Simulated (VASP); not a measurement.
# BaReO3 (Pm-3m) in VASP: single point with PBEsol

Aim: the single point of BaReO3 with PBEsol.

Everything below comes from runs of VASP 6.6.1. Logs are shortened: lines on timing, memory, paths and dates and some standing lists are left out, and cuts for length are marked.

## 1. The crystal as given

Symmetry: Pm-3m, No. 221, cubic system. The conventional cell has a = 4.065 Å, b = 4.065 Å, c = 4.065 Å, α = 90.00°, β = 90.00°, γ = 90.00°. Ba (site symmetry m-3m) is surrounded by 12 O at 2.87 Å. Re (site symmetry m-3m) has 6 O at 2.03 Å as nearest neighbours. O (site symmetry 4/mmm) has 2 Re at 2.03 Å as nearest neighbours.

The cell comes from a database or a generator and needn't be the stable form of this composition.

## 2. Single point, PBEsol

INCAR

```
PREC = Accurate ; ENCUT = 520
EDIFF = 1E-7 ; ISMEAR = 1
SIGMA = 0.05 ; LREAL = False
LASPH = True ; NELM = 80
ALGO = Normal ; ISIF = 2
LWAVE = False ; LCHARG = True
GGA = PS ; LELF = True
LVHAR = True ; NBANDS = 26
```

KPOINTS

```
Automatic mesh
0
Gamma
  6 6 6
  0.5 0.5 0.5
```

POSCAR

```
BaReO3
1.0
    4.0647320000      0.0000000000      0.0000000000
    0.0000000000      4.0647320000      0.0000000000
    0.0000000000      0.0000000000      4.0647320000
Ba Re O
1 1 3
Direct
    0.0000000000      0.0000000000      0.0000000000
    0.5000000000      0.5000000000      0.5000000000
    0.5000000000      0.5000000000      0.0000000000
    0.5000000000      0.0000000000      0.5000000000
    0.0000000000      0.5000000000      0.5000000000
```

Potentials or basis: VASP PAW PBE potentials, release 64 (Ba_sv, Re, O).

The run is started by

```
cat potpaw_PBE.64/Ba_sv/POTCAR potpaw_PBE.64/Re/POTCAR potpaw_PBE.64/O/POTCAR > POTCAR
mpirun -np 1 vasp_std > vasp.out
```

OUTCAR:

```text
PREC = Accurate
   ENCUT = 520
   EDIFF = 1E-7
   ISMEAR = 1
   LREAL = False
   LASPH = True
   NELM = 80
   ISIF = 2
   GGA = PS

 ion  position               nearest neighbor table
   1  0.000  0.000  0.000-   3 2.87   4 2.87   5 2.87   4 2.87   5 2.87   3 2.87   5 2.87   5 2.87
                             3 2.87   4 2.87   4 2.87   3 2.87   2 3.52   2 3.52   2 3.52   2 3.52
   2  0.500  0.500  0.500-   3 2.03   4 2.03   5 2.03   3 2.03   4 2.03   5 2.03   1 3.52   1 3.52
                             1 3.52   1 3.52   1 3.52   1 3.52   1 3.52   1 3.52
   3  0.500  0.500  0.000-   2 2.03   2 2.03   1 2.87   1 2.87   1 2.87   1 2.87
   4  0.500  0.000  0.500-   2 2.03   2 2.03   1 2.87   1 2.87   1 2.87   1 2.87
   5  0.000  0.500  0.500-   2 2.03   2 2.03   1 2.87   1 2.87   1 2.87   1 2.87

  LATTYP: Found a simple cubic cell.
 ALAT       =     4.0647320000

  Lattice vectors:

 A1 = (   4.0647320000,   0.0000000000,   0.0000000000)
 A2 = (   0.0000000000,   4.0647320000,   0.0000000000)
 A3 = (   0.0000000000,   0.0000000000,   4.0647320000)

Analysis of symmetry for initial positions (statically):
=====================================================================
 Subroutine PRICEL returns:
 Original cell was already a primitive cell.

 Routine SETGRP: Setting up the symmetry group for a
 simple cubic supercell.

 Subroutine GETGRP returns: Found 48 space group operations
 (whereof 48 operations were pure point group operations)
 out of a pool of 48 trial point group operations.

The static configuration has the point symmetry O_h .

Analysis of symmetry for dynamics (positions and initial velocities):
=====================================================================
 Subroutine PRICEL returns:
 Original cell was already a primitive cell.

 Routine SETGRP: Setting up the symmetry group for a
 simple cubic supercell.

 Subroutine GETGRP returns: Found 48 space group operations
 (whereof 48 operations were pure point group operations)
 out of a pool of 48 trial point group operations.

The dynamic configuration has the point symmetry O_h .

 Subroutine INISYM returns: Found 48 space group operations
 (whereof 48 operations are pure point group operations),
 and found     1 'primitive' translations

----------------------------------------------------------------------------------------

                                     Primitive cell

  volume of cell :      67.1577

  direct lattice vectors                    reciprocal lattice vectors
     4.064732000  0.000000000  0.000000000     0.246018680  0.000000000  0.000000000
     0.000000000  4.064732000  0.000000000     0.000000000  0.246018680  0.000000000
     0.000000000  0.000000000  4.064732000     0.000000000  0.000000000  0.246018680

  length of vectors
     4.064732000  4.064732000  4.064732000     0.246018680  0.246018680  0.246018680

  position of ions in fractional coordinates (direct lattice)
     0.000000000  0.000000000  0.000000000
     0.500000000  0.500000000  0.500000000
     0.500000000  0.500000000  0.000000000
     0.500000000  0.000000000  0.500000000
     0.000000000  0.500000000  0.500000000

  ion indices of the primitive-cell ions
   primitive index   ion index
                 1           1
                 2           2
                 3           3
                 4           4
                 5           5

----------------------------------------------------------------------------------------

 KPOINTS: Automatic mesh

Automatic generation of k-mesh.
 Grid dimensions read from file:
 generate k-points for:    6    6    6

 Generating k-lattice:

  Cartesian coordinates                     Fractional coordinates (reciprocal lattice)
     0.041003113  0.000000000  0.000000000     0.166666667  0.000000000  0.000000000
     0.000000000  0.041003113  0.000000000     0.000000000  0.166666667  0.000000000
     0.000000000  0.000000000  0.041003113     0.000000000  0.000000000  0.166666667

  Length of vectors
     0.041003113  0.041003113  0.041003113

  Shift w.r.t. Gamma in fractional coordinates (k-lattice)
     0.500000000  0.500000000  0.500000000

 Subroutine IBZKPT returns following result:
 ===========================================

 Found     10 irreducible k-points:

 Following reciprocal coordinates:
            Coordinates               Weight
  0.083333  0.083333  0.083333      8.000000
  0.250000  0.083333  0.083333     24.000000
  0.416667  0.083333  0.083333     24.000000
  0.250000  0.250000  0.083333     24.000000
  0.416667  0.250000  0.083333     48.000000
  0.416667  0.416667  0.083333     24.000000
  0.250000  0.250000  0.250000      8.000000
  0.416667  0.250000  0.250000     24.000000
  0.416667  0.416667  0.250000     24.000000
  0.416667  0.416667  0.416667      8.000000
   k-points           NKPTS =     10   k-points in BZ     NKDIM =     10   number of bands    NBANDS=     26
   number of dos      NEDOS =    301   number of ions     NIONS =      5
   total plane-waves  NPLWV =  27000
   dimension x,y,z NGX =    30 NGY =   30 NGZ =   30
   dimension x,y,z NGXF=    60 NGYF=   60 NGZF=   60
   ions per type =               1   1   3
   NGX,Y,Z   is equivalent  to a cutoff of  12.27, 12.27, 12.27 a.u.
   NGXF,Y,Z  is equivalent  to a cutoff of  24.54, 24.54, 24.54 a.u.
 SYSTEM =  unknown system
   PREC   = accura    normal or accurate (medium, high low for compatibility)
   ISTART =      0    job   : 0-new  1-cont  2-samecut
   ICHARG =      2    charge: 1-file 2-atom 10-const
   ISPIN  =      1    spin polarized calculation?
   LNONCOLLINEAR =      F non collinear calculations
   LSORBIT =      F    spin-orbit coupling
   LASPH  =      T    aspherical Exc in radial PAW
   ENCUT  =  520.0 eV  38.22 Ry    6.18 a.u.   7.56  7.56  7.56*2*pi/ulx,y,z
   NELM   =     80;   NELMIN=  2; NELMDL= -5     # of ELM steps
   EDIFF  = 0.1E-06   stopping-criterion for ELM
   LREAL  =      F    real-space projection
   EDIFFG = 0.1E-05   stopping-criterion for IOM
   NSW    =      0    number of steps for IOM
   IBRION =     -1    ionic relax: 0-MD 1-quasi-New 2-CG
   NFREE  =      0    steps in history (QN), initial steepest desc. (CG)
   ISIF   =      2    stress and relaxation
   ISYM   =      2    0-nonsym 1-usesym 2-fastsym
   POTIM  = 0.5000    time-step for ionic-motion
   TEBEG  =    0.0;   TEEND  =   0.0 temperature during run
   PSTRESS=    0.0 pullay stress
   NELECT =      35.0000    total number of electrons
   NUPDOWN=      -1.0000    fix difference up-down
   EMIN   =  10.00;   EMAX   =-10.00  energy-range for DOS
   EFERMI =   0.00;   METHOD = LEGACY
   ISMEAR =     1;   SIGMA  =   0.05  broadening in eV -4-tet -1-fermi 0-gaus
   EFERMI_NEDOS =   21; number of points for ismear=-14 and -15
   IALGO  =     38    algorithm
   IMIX   =      4    mixing-type and parameters
     AMIX     =   0.40;   BMIX     =  1.00
     AMIX_MAG =   1.60;   BMIX_MAG =  1.00
  volume/ion in A,a.u.               =      13.43        90.64
  Fermi-wavevector in a.u.,A,eV,Ry     =   1.317444  2.489609 23.615081  1.735659
  Thomas-Fermi vector in A             =   2.447485
   LORBIT       =      0    0 simple, 1 ext, 2 COOP (PROOUT), +10 PAW based schemes
   GGA     = PS    functional components
   LHFCALC =     F    Hartree Fock is set to
   AEXX    =    0.0000 exact exchange contribution
   IVDW    =     0    specifies the selected vdW correction
   LEPSILON=     F    determine dielectric tensor
   LRPA    =     F    only Hartree local field effects (RPA)
 non-spin polarized calculation
 Methfessel and Paxton  Order N= 1 SIGMA  =   0.05
  energy-cutoff  :      520.00
  volume of cell :       67.16
 maximum number of plane-waves:      1819
 NGX is ok and might be reduce to    30
   NGX = 15   NGY = 15   NGZ = 15

 number of electron      34.9999977 magnetization

 Free energy of the ion-electron system (eV)
  ---------------------------------------------------
  ext. energy  EPLUGINS =         0.00000000
  ---------------------------------------------------
  free energy    TOTEN  =       -41.27894733 eV

  energy without entropy =      -41.27545588  energy(sigma->0) =      -41.27778351

 E-fermi :   5.9159     XC(G=0): -11.5959

 val. band max:        5.9086676433   @ k =   0.4167   0.0833   0.0833
 cond. band min:       5.9424363382   @ k =   0.4167   0.2500   0.0833
 fundamental gap:      0.0337686949
 Fermi energy:         5.9158835578

 k-point     1 :       0.0833    0.0833    0.0833
  band No.  band energies     occupation
      1     -21.9672      2.00000
      2     -14.5291      2.00000
      3     -13.8438      2.00000
      4     -13.8438      2.00000
      5      -7.1692      2.00000
      6      -7.1692      2.00000
[... 18 lines left out ...]
     25      11.4967      0.00000
     26      11.5734      0.00000

 k-point     2 :       0.2500    0.0833    0.0833
  band No.  band energies     occupation
      1     -21.9249      2.00000
      2     -14.5293      2.00000
      3     -13.8279      2.00000
      4     -13.7051      2.00000
      5      -7.1382      2.00000
      6      -7.1351      2.00000
[... 18 lines left out ...]
     25      11.2673      0.00000
     26      11.7957      0.00000

 k-point     3 :       0.4167    0.0833    0.0833
  band No.  band energies     occupation
      1     -21.8817      2.00000
      2     -14.6024      2.00000
      3     -13.8119      2.00000
      4     -13.4593      2.00000
      5      -7.1008      2.00000
      6      -7.0197      2.00000
[... 166 lines left out ...]
 k-point     9 :       0.4167    0.4167    0.2500
  band No.  band energies     occupation
      1     -21.7955      2.00000
      2     -13.8958      2.00000
      3     -13.5371      2.00000
      4     -13.5370      2.00000
      5      -7.5528      2.00000
      6      -7.5303      2.00000
[... 18 lines left out ...]
     25      12.0728      0.00000
     26      12.6289      0.00000

 k-point    10 :       0.4167    0.4167    0.4167
  band No.  band energies     occupation
      1     -21.7699      2.00000
      2     -13.5823      2.00000
      3     -13.4781      2.00000
      4     -13.4781      2.00000
      5      -7.7761      2.00000
      6      -7.7761      2.00000
[... 18 lines left out ...]
     25      12.4848      0.00000
     26      12.4851      0.00000

------------------------ aborting loop because EDIFF is reached ----------------------------------------

  FORCE on cell =-STRESS in cart. coord.  units (eV):
  Direction    XX          YY          ZZ          XY          YZ          ZX
  --------------------------------------------------------------------------------------
  -------------------------------------------------------------------------------------
  Total       -2.9165540     -2.9165540     -2.9165540     -0.0000000      0.0000000      0.0000000
  in kB      -69.5800679    -69.5800679    -69.5800679     -0.0000000      0.0000000      0.0000000
  external PRESSURE =     -69.5800679 kB  Pullay stress =       0.0000000 kB

 VOLUME and BASIS-vectors are now :
 -----------------------------------------------------------------------------
  energy-cutoff  :      520.00
  volume of cell :       67.16
      direct lattice vectors                 reciprocal lattice vectors
     4.064732000  0.000000000  0.000000000     0.246018680  0.000000000  0.000000000
     0.000000000  4.064732000  0.000000000     0.000000000  0.246018680  0.000000000
     0.000000000  0.000000000  4.064732000     0.000000000  0.000000000  0.246018680

 POSITION                                       TOTAL-FORCE (eV/Angst)
 -----------------------------------------------------------------------------------
      0.00000      0.00000      0.00000         0.000000      0.000000      0.000000
      2.03237      2.03237      2.03237         0.000000      0.000000      0.000000
      2.03237      2.03237      0.00000         0.000000      0.000000      0.000000
      2.03237      0.00000      2.03237         0.000000      0.000000      0.000000
      0.00000      2.03237      2.03237         0.000000      0.000000      0.000000
 -----------------------------------------------------------------------------------
    total drift:                                0.000000      0.000000     -0.000000

  FREE ENERGIE OF THE ION-ELECTRON SYSTEM (eV)
  ---------------------------------------------------
  free  energy   TOTEN  =       -41.2789473290 eV

  energy  without entropy=      -41.2754558847  energy(sigma->0) =      -41.27778351
```

Run time: 22 s. Hardware: 1 thread of Intel Xeon 6975P-C, shared host; peak memory 0.18 GiB.

Results:

```
Free energy            : -41.2789 eV
Pressure               : -7.0 GPa
Band gap on the k mesh : none (metal or under the smearing width)
```

Levels at points of the mesh, in eV from the Fermi level:
```csv
k point,band 16,band 17,band 18,band 19,band 20,band 21
"(0.08, 0.08, 0.08)",-3.90,-2.17,-2.07,-2.07,1.38,1.38
```

Caveat: the PAW data sets were made with another functional, which shifts forces and pressure a little; an odd number of electrons without spin polarisation forces a metal; a magnetic or distorted state may lie lower.
